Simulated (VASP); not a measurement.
# TaRu (P4/mmm) in VASP: notebook

The runs below take TaRu through single point, with PBEsol.

All numbers are computed with VASP 6.6.1; they aren't measurements. Logs are shortened: lines on timing, memory, paths and dates and some standing lists are left out, and cuts for length are marked.

## Step 1: The cell of the first run

It takes space group P4/mmm (No. 123, tetragonal). Conventional cell: a = 3.023 Å, b = 3.023 Å, c = 3.387 Å, α = 90.00°, β = 90.00°, γ = 90.00°. Ta (site symmetry 4/mmm) has 8 Ru at 2.73 Å and 6 Ta at 3.02 to 3.39 Å within 3.6 Å. Ru (site symmetry 4/mmm) has 8 Ta at 2.73 Å and 6 Ru at 3.02 to 3.39 Å within 3.6 Å.

## Step 2: Single point, PBEsol, collinear spin, ferromagnetic start (15.48 Å³/atom)

The input, INCAR:

```
PREC = Accurate
ENCUT = 520
EDIFF = 1E-6
ISMEAR = 0
SIGMA = 0.15
LREAL = F
LASPH = T
NELM = 150
ALGO = Normal
ISIF = 2
LWAVE = F
LCHARG = F
ISPIN = 2
MAGMOM = 0 1.5
LORBIT = 11
NUPDOWN = 1.5
LMAXMIX = 4
GGA = PS
NBANDS = 24
```

The input, KPOINTS:

```
Automatic mesh
0
Gamma
  16 16 14
```

The input, POSCAR:

```
TaRu
1.0
    3.0234565505      0.0000000000      0.0000000000
    0.0000000000      3.0234565505      0.0000000000
    0.0000000000      0.0000000000      3.3872292745
Ta Ru
1 1
Direct
    0.5000000000      0.5000000000      0.5000000000
    0.0000000000      0.0000000000      0.0000000000
```

Potentials or basis: VASP PAW PBE potentials, release 64 (Ta_pv, Ru_pv).

Launch:

```
> cat potpaw_PBE.64/Ta_pv/POTCAR potpaw_PBE.64/Ru_pv/POTCAR > POTCAR
> mpirun -np 1 vasp_std > vasp.out
```

OUTCAR:

```text
PREC = Accurate
   ENCUT = 520
   EDIFF = 1E-6
   ISMEAR = 0
   LREAL = F
   LASPH = T
   NELM = 150
   ISIF = 2
   ISPIN = 2
   LORBIT = 11
   NUPDOWN = 1.5
   GGA = PS

 ion  position               nearest neighbor table
   1  0.500  0.500  0.500-   2 2.73   2 2.73   2 2.73   2 2.73   2 2.73   2 2.73   2 2.73   2 2.73

   2  0.000  0.000  0.000-   1 2.73   1 2.73   1 2.73   1 2.73   1 2.73   1 2.73   1 2.73   1 2.73

  LATTYP: Found a simple tetragonal cell.
 ALAT       =     3.0234565505
 C/A-ratio  =     1.1203168354

  Lattice vectors:

 A1 = (   3.0234565505,   0.0000000000,   0.0000000000)
 A2 = (   0.0000000000,   3.0234565505,   0.0000000000)
 A3 = (   0.0000000000,   0.0000000000,   3.3872292745)

Analysis of symmetry for initial positions (statically):
=====================================================================
 Subroutine PRICEL returns:
 Original cell was already a primitive cell.

 Routine SETGRP: Setting up the symmetry group for a
 simple tetragonal supercell.

 Subroutine GETGRP returns: Found 16 space group operations
 (whereof 16 operations were pure point group operations)
 out of a pool of 16 trial point group operations.

The static configuration has the point symmetry D_4h.

Analysis of symmetry for dynamics (positions and initial velocities):
=====================================================================
 Subroutine PRICEL returns:
 Original cell was already a primitive cell.

 Routine SETGRP: Setting up the symmetry group for a
 simple tetragonal supercell.

 Subroutine GETGRP returns: Found 16 space group operations
 (whereof 16 operations were pure point group operations)
 out of a pool of 16 trial point group operations.

The dynamic configuration has the point symmetry D_4h.

Analysis of structural, dynamic, and magnetic symmetry:
=====================================================================
 Subroutine PRICEL returns:
 Original cell was already a primitive cell.

 Routine SETGRP: Setting up the symmetry group for a
 simple tetragonal supercell.

 Subroutine GETGRP returns: Found 16 space group operations
 (whereof 16 operations were pure point group operations)
 out of a pool of 16 trial point group operations.

The overall configuration has the point symmetry D_4h.

 Subroutine INISYM returns: Found 16 space group operations
 (whereof 16 operations are pure point group operations),
 and found     1 'primitive' translations

----------------------------------------------------------------------------------------

                                     Primitive cell

  volume of cell :      30.9636

  direct lattice vectors                    reciprocal lattice vectors
     3.023456551  0.000000000  0.000000000     0.330747270  0.000000000  0.000000000
     0.000000000  3.023456551  0.000000000     0.000000000  0.330747270  0.000000000
     0.000000000  0.000000000  3.387229275     0.000000000  0.000000000  0.295226546

  length of vectors
     3.023456551  3.023456551  3.387229275     0.330747270  0.330747270  0.295226546

  position of ions in fractional coordinates (direct lattice)
     0.500000000  0.500000000  0.500000000
     0.000000000  0.000000000  0.000000000

  ion indices of the primitive-cell ions
   primitive index   ion index
                 1           1
                 2           2

----------------------------------------------------------------------------------------

 KPOINTS: Automatic mesh

Automatic generation of k-mesh.
 Grid dimensions read from file:
 generate k-points for:   16   16   14

 Generating k-lattice:

  Cartesian coordinates                     Fractional coordinates (reciprocal lattice)
     0.020671704  0.000000000  0.000000000     0.062500000  0.000000000  0.000000000
     0.000000000  0.020671704  0.000000000     0.000000000  0.062500000  0.000000000
     0.000000000  0.000000000  0.021087610     0.000000000  0.000000000  0.071428571

  Length of vectors
     0.020671704  0.020671704  0.021087610

  Shift w.r.t. Gamma in fractional coordinates (k-lattice)
     0.000000000  0.000000000  0.000000000

 Subroutine IBZKPT returns following result:
 ===========================================

 Found    360 irreducible k-points:

 Following reciprocal coordinates:
            Coordinates               Weight
  0.000000  0.000000  0.000000      1.000000
  0.062500  0.000000  0.000000      4.000000
  0.125000  0.000000  0.000000      4.000000
  0.187500  0.000000  0.000000      4.000000
  0.250000  0.000000  0.000000      4.000000
  0.312500  0.000000  0.000000      4.000000
[... 16 lines left out ...]
  0.437500  0.125000  0.000000      8.000000
  0.500000  0.125000  0.000000      4.000000
 [... further k-points ...]
   k-points           NKPTS =    360   k-points in BZ     NKDIM =    360   number of bands    NBANDS=     24
   number of dos      NEDOS =    301   number of ions     NIONS =      2
   total plane-waves  NPLWV =  16128
   dimension x,y,z NGX =    24 NGY =   24 NGZ =   28
   dimension x,y,z NGXF=    48 NGYF=   48 NGZF=   56
   ions per type =               1   1
   NGX,Y,Z   is equivalent  to a cutoff of  13.20, 13.20, 13.74 a.u.
   NGXF,Y,Z  is equivalent  to a cutoff of  26.39, 26.39, 27.48 a.u.
 SYSTEM =  unknown system
   PREC   = accura    normal or accurate (medium, high low for compatibility)
   ISTART =      0    job   : 0-new  1-cont  2-samecut
   ICHARG =      2    charge: 1-file 2-atom 10-const
   ISPIN  =      2    spin polarized calculation?
   LNONCOLLINEAR =      F non collinear calculations
   LSORBIT =      F    spin-orbit coupling
   LASPH  =      T    aspherical Exc in radial PAW
   ENCUT  =  520.0 eV  38.22 Ry    6.18 a.u.   5.62  5.62  6.30*2*pi/ulx,y,z
   NELM   =    150;   NELMIN=  2; NELMDL= -5     # of ELM steps
   EDIFF  = 0.1E-05   stopping-criterion for ELM
   LREAL  =      F    real-space projection
   EDIFFG = 0.1E-04   stopping-criterion for IOM
   NSW    =      0    number of steps for IOM
   IBRION =     -1    ionic relax: 0-MD 1-quasi-New 2-CG
   NFREE  =      0    steps in history (QN), initial steepest desc. (CG)
   ISIF   =      2    stress and relaxation
   ISYM   =      2    0-nonsym 1-usesym 2-fastsym
   POTIM  = 0.5000    time-step for ionic-motion
   TEBEG  =    0.0;   TEEND  =   0.0 temperature during run
   PSTRESS=    0.0 pullay stress
   NELECT =      25.0000    total number of electrons
   NUPDOWN=       1.5000    fix difference up-down
   EMIN   =  10.00;   EMAX   =-10.00  energy-range for DOS
   EFERMI =   0.00;   METHOD = LEGACY
   ISMEAR =     0;   SIGMA  =   0.15  broadening in eV -4-tet -1-fermi 0-gaus
   EFERMI_NEDOS =   21; number of points for ismear=-14 and -15
   IALGO  =     38    algorithm
   IMIX   =      4    mixing-type and parameters
     AMIX     =   0.40;   BMIX     =  1.00
     AMIX_MAG =   1.60;   BMIX_MAG =  1.00
  volume/ion in A,a.u.               =      15.48       104.48
  Fermi-wavevector in a.u.,A,eV,Ry     =   1.524418  2.880733 31.617914  2.323851
  Thomas-Fermi vector in A             =   2.632728
   LORBIT       =     11    0 simple, 1 ext, 2 COOP (PROOUT), +10 PAW based schemes
   GGA     = PS    functional components
   LHFCALC =     F    Hartree Fock is set to
   AEXX    =    0.0000 exact exchange contribution
   IVDW    =     0    specifies the selected vdW correction
   LEPSILON=     F    determine dielectric tensor
   LRPA    =     F    only Hartree local field effects (RPA)
 spin polarized calculation
 Gauss-broadening in eV      SIGMA  =   0.15
  energy-cutoff  :      520.00
  volume of cell :       30.96
 maximum number of plane-waves:       851
 NGX is ok and might be reduce to    24
   NGX = 11   NGY = 11   NGZ = 13

 number of electron      25.0000002 magnetization       1.5000001

 Free energy of the ion-electron system (eV)
  ---------------------------------------------------
  ext. energy  EPLUGINS =         0.00000000
  ---------------------------------------------------
  free energy    TOTEN  =       -22.81393239 eV

  energy without entropy =      -22.79418217  energy(sigma->0) =      -22.80405728

 E-fermi :   8.2901     XC(G=0): -13.4990

 val. band max:        9.8776018883   @ k =   0.2500   0.0625   0.1429
 cond. band min:       8.2906160244   @ k =   0.3750   0.0625   0.5000
 fundamental gap:     -1.5869858639
 Fermi energy:         9.8812928549

 spin component 1

 k-point     1 :       0.0000    0.0000    0.0000
  band No.  band energies     occupation
      1     -33.7884      1.00000
      2     -33.6681      1.00000
      3     -33.6681      1.00000
      4     -25.3362      1.00000
      5     -25.1485      1.00000
      6     -25.1485      1.00000
[... 16 lines left out ...]
     23      23.5624      0.00000
     24      25.6679      0.00000

 k-point     2 :       0.0625    0.0000    0.0000
  band No.  band energies     occupation
      1     -33.7871      1.00000
      2     -33.6746      1.00000
      3     -33.6672      1.00000
      4     -25.3361      1.00000
      5     -25.1696      1.00000
      6     -25.1477      1.00000
[... 16 lines left out ...]
     23      23.7448      0.00000
     24      25.5465      0.00000

 k-point     3 :       0.1250    0.0000    0.0000
  band No.  band energies     occupation
      1     -33.7835      1.00000
      2     -33.6932      1.00000
      3     -33.6646      1.00000
      4     -25.3357      1.00000
      5     -25.2294      1.00000
      6     -25.1455      1.00000
[... 16 lines left out ...]
     23      24.2793      0.00000
     24      25.3138      0.00000
[... 514 lines left out ...]
 k-point    23 :       0.4375    0.1250    0.0000
  band No.  band energies     occupation
      1     -33.8314      1.00000
      2     -33.7534      1.00000
      3     -33.6739      1.00000
      4     -25.6456      1.00000
      5     -25.3248      1.00000
      6     -25.1959      1.00000
[... 16 lines left out ...]
     23      24.9788      0.00000
     24      25.0954      0.00000

 k-point    24 :       0.5000    0.1250    0.0000
  band No.  band energies     occupation
      1     -33.8379      1.00000
      2     -33.7522      1.00000
      3     -33.6731      1.00000
      4     -25.6645      1.00000
      5     -25.3244      1.00000
      6     -25.1947      1.00000
[... 16 lines left out ...]
     23      24.9654      0.00000
     24      25.7869      0.00000

 [... further k-points ...]

 spin component 2

 k-point     1 :       0.0000    0.0000    0.0000
  band No.  band energies     occupation
      1     -33.2308      1.00000
      2     -33.1601      1.00000
      3     -33.1601      1.00000
      4     -25.0581      1.00000
      5     -24.8376      1.00000
      6     -24.8376      1.00000
[... 16 lines left out ...]
     23      23.9814      0.00000
     24      26.0324      0.00000

 k-point     2 :       0.0625    0.0000    0.0000
  band No.  band energies     occupation
      1     -33.2295      1.00000
      2     -33.1667      1.00000
      3     -33.1592      1.00000
      4     -25.0580      1.00000
      5     -24.8581      1.00000
      6     -24.8368      1.00000
[... 16 lines left out ...]
     23      24.1630      0.00000
     24      25.9253      0.00000

 k-point     3 :       0.1250    0.0000    0.0000
  band No.  band energies     occupation
      1     -33.2258      1.00000
      2     -33.1854      1.00000
      3     -33.1565      1.00000
      4     -25.0578      1.00000
      5     -24.9163      1.00000
      6     -24.8347      1.00000
[... 16 lines left out ...]
     23      24.6953      0.00000
     24      25.7088      0.00000
[... 514 lines left out ...]
 k-point    23 :       0.4375    0.1250    0.0000
  band No.  band energies     occupation
      1     -33.3244      1.00000
      2     -33.1948      1.00000
      3     -33.1657      1.00000
      4     -25.3210      1.00000
      5     -25.0483      1.00000
      6     -24.8836      1.00000
[... 16 lines left out ...]
     23      25.3786      0.00000
     24      25.5913      0.00000

 k-point    24 :       0.5000    0.1250    0.0000
  band No.  band energies     occupation
      1     -33.3310      1.00000
      2     -33.1935      1.00000
      3     -33.1649      1.00000
      4     -25.3394      1.00000
      5     -25.0479      1.00000
      6     -24.8824      1.00000
[... 16 lines left out ...]
     23      25.4523      0.00000
     24      26.1856      0.00000

 [... further k-points ...]

------------------------ aborting loop because EDIFF is reached ----------------------------------------

  FORCE on cell =-STRESS in cart. coord.  units (eV):
  Direction    XX          YY          ZZ          XY          YZ          ZX
  --------------------------------------------------------------------------------------
  -------------------------------------------------------------------------------------
  Total        0.5047089      0.5047089      1.0836856      0.0000000      0.0000000     -0.0000000
  in kB       26.1155705     26.1155705     56.0740360      0.0000000      0.0000000     -0.0000000
  external PRESSURE =      36.1017256 kB  Pullay stress =       0.0000000 kB

 VOLUME and BASIS-vectors are now :
 -----------------------------------------------------------------------------
  energy-cutoff  :      520.00
  volume of cell :       30.96
      direct lattice vectors                 reciprocal lattice vectors
     3.023456551  0.000000000  0.000000000     0.330747270  0.000000000  0.000000000
     0.000000000  3.023456551  0.000000000     0.000000000  0.330747270  0.000000000
     0.000000000  0.000000000  3.387229275     0.000000000  0.000000000  0.295226546

 POSITION                                       TOTAL-FORCE (eV/Angst)
 -----------------------------------------------------------------------------------
      1.51173      1.51173      1.69361         0.000000      0.000000      0.000000
      0.00000      0.00000      0.00000         0.000000      0.000000      0.000000
 -----------------------------------------------------------------------------------
    total drift:                                0.000000      0.000000     -0.000000

  FREE ENERGIE OF THE ION-ELECTRON SYSTEM (eV)
  ---------------------------------------------------
  free  energy   TOTEN  =       -22.8139323855 eV

  energy  without entropy=      -22.7941821683  energy(sigma->0) =      -22.80405728

 total charge

# of ion       s       p       d       tot
------------------------------------------
    1        0.382   6.209   2.319   8.911
    2        0.406   6.282   6.084  12.772
--------------------------------------------------
tot          0.788  12.491   8.403  21.683

 magnetization (x)

# of ion       s       p       d       tot
------------------------------------------
    1        0.010   0.031   0.467   0.507
    2        0.019   0.051   0.651   0.721
--------------------------------------------------
tot          0.030   0.082   1.117   1.229
```

Wall time 6.2 min (1 thread of Intel Xeon Platinum 8259CL at 2.50GHz (Skylake/Cascade Lake), shared host); peak memory 0.47 GiB.

Results:

```yaml
Free_energy: -22.8139 eV
Pressure: 3.6 GPa
Net_moment: 1.50 μB per cell
Site_moments: Ta +0.51; Ru +0.72 μB
Valence_electrons_inside_the_program's_atomic_spheres: Ta 8.91; Ru 12.77
```

Stress tensor (GPa, compression positive):
```
2.61 0.00 0.00
0.00 2.61 0.00
0.00 0.00 5.61
```

Caveat: the cell stands under pressure; the PAW data sets were made with another functional, which shifts forces and pressure a little; spin-orbit coupling is left out, which moves the levels of the heavy elements; the total moment is fixed, so each spin has its own Fermi level and the state may be an excited one.

## Step 3: Single point, PBEsol, collinear spin, ferromagnetic start (13.39 Å³/atom)

This run uses another cell than the first one, of 13.39 Å³/atom.

The input, INCAR:

```
SYSTEM = TaRu
PREC = Accurate
ENCUT = 520
EDIFF = 1E-6
ISMEAR = 0
SIGMA = 0.15
LREAL = .False.
LASPH = .True.
NELM = 150
ALGO = Normal
ISIF = 2
LWAVE = .False.
LCHARG = .True.
ISPIN = 2
MAGMOM = 0 0.3
LORBIT = 11
NUPDOWN = 0.3
LMAXMIX = 4
GGA = PS
LELF = .True.
LVHAR = .True.
NBANDS = 24
```

The input, KPOINTS:

```
regular mesh
0
Gamma
  16 16 14
  0 0 0
```

The input, POSCAR:

```
TaRu
1.0
    2.8807894949      0.0000000000      0.0000000000
    0.0000000000      2.8807894949      0.0000000000
    0.0000000000      0.0000000000      3.2273969703
Ta Ru
1 1
Direct
    0.5000000000      0.5000000000      0.5000000000
    0.0000000000      0.0000000000      0.0000000000
```

Potentials or basis: VASP PAW PBE potentials, release 64 (Ta_pv, Ru_pv).

Launch:

```
> cat potpaw_PBE.64/Ta_pv/POTCAR potpaw_PBE.64/Ru_pv/POTCAR > POTCAR
> mpirun -np 1 vasp_std > vasp.out
```

Run time: 3 min. Hardware: 1 thread of Intel Xeon (Emerald Rapids), shared host; peak memory 0.43 GiB.

The run converged. Its results:

* Free energy: -22.6537 eV
* Pressure: 55.0 GPa
* Net moment: 0.30 μB per cell
* Site moments: Ta +0.12; Ru +0.13 μB
* Valence electrons inside the program's atomic spheres: Ta 9.23; Ru 13.10

Stress tensor (GPa, compression positive):
```
55.32  0.00  0.00
 0.00 55.32  0.00
 0.00  0.00 54.21
```

Caveat: the cell stands under pressure; the PAW data sets were made with another functional, which shifts forces and pressure a little; spin-orbit coupling is left out, which moves the levels of the heavy elements; the total moment is fixed, so each spin has its own Fermi level and the state may be an excited one.

## Step 4: Single point, PBEsol, collinear spin, ferromagnetic start (17.57 Å³/atom)

This run uses another cell than the first one, of 17.57 Å³/atom.

The input, INCAR:

```
PREC     = Accurate       # precision mode
ENCUT    = 520            # plane-wave cutoff, eV
EDIFF    = 1E-6           # SCF threshold, eV
ISMEAR   = 0              # smearing method
SIGMA    = 0.15           # smearing width, eV
LREAL    = False          # projectors in reciprocal space
LASPH    = True           # aspherical terms in the spheres
NELM     = 150            # most SCF steps
ALGO     = Normal         # electronic algorithm
ISIF     = 2              # what is computed and relaxed
LWAVE    = False          # write WAVECAR
LCHARG   = False          # write CHGCAR
ISPIN    = 2              # spin polarisation
MAGMOM   = 0 0.9          # initial moments
LORBIT   = 11             # projections on sites
NUPDOWN  = 0.9            # fixed moment
LMAXMIX  = 4              # l up to which the mixer works
GGA      = PS             # functional
NBANDS   = 24             # bands
```

The input, KPOINTS:

```
Automatic mesh
0
Gamma
  16 16 14
```

The input, POSCAR:

```
TaRu
1.0
    3.1538190781      0.0000000000      0.0000000000
    0.0000000000      3.1538190781      0.0000000000
    0.0000000000      0.0000000000      3.5332766089
Ta Ru
1 1
Direct
    0.5000000000      0.5000000000      0.5000000000
    0.0000000000      0.0000000000      0.0000000000
```

Launch:

```
> cat potpaw_PBE.64/Ta_pv/POTCAR potpaw_PBE.64/Ru_pv/POTCAR > POTCAR
> mpirun -np 1 vasp_std > vasp.out
```

Wall time 8.4 min (1 thread of AMD EPYC (Zen 3), shared host); peak memory 0.5 GiB.

It converged, with:

- Free energy: -22.8138 eV
- Pressure: -25.3 GPa
- Net moment: 0.90 μB per cell
- Site moments: Ta +0.30; Ru +0.44 μB
- Valence electrons inside the program's atomic spheres: Ta 8.65; Ru 12.55

Stress tensor (GPa, compression positive):
```
-24.92   0.00   0.00
  0.00 -24.92   0.00
  0.00   0.00 -26.20
```

Caveat: the cell stands under tension; the PAW data sets were made with another functional, which shifts forces and pressure a little; spin-orbit coupling is left out, which moves the levels of the heavy elements; the total moment is fixed, so each spin has its own Fermi level and the state may be an excited one.

## Step 5: Summary

| fixed moment (μB) | cell | pressure (GPa) | moment (μB) |
| --- | --- | --- | --- |
| 1.5 | a = 3.023, b = 3.023, c = 3.387 Å, 2 atoms | 3.6 | 1.50 |
| 0.3 | a = 2.881, b = 2.881, c = 3.227 Å, 2 atoms | 55.0 | 0.30 |
| 0.9 | a = 3.154, b = 3.154, c = 3.533 Å, 2 atoms | -25.3 | 0.90 |

Alike in all rows: task single point; level PBEsol; potentials or basis VASP PAW PBE potentials, release 64 (Ta_pv, Ru_pv); spin collinear, ferromagnetic start; k mesh 16 × 16 × 14; cutoff (eV) 520; smearing gaussian 0.15 eV.

Caveats: the PAW data sets were made with another functional, which shifts forces and pressure a little; spin-orbit coupling is left out, which moves the levels of the heavy elements; the total moment is fixed, so each spin has its own Fermi level and the state may be an excited one; the cell stands under pressure (at least some runs); the cell stands under tension (at least some runs).

Total energies depend on the potentials used, so only differences within one code and one set of settings carry meaning.
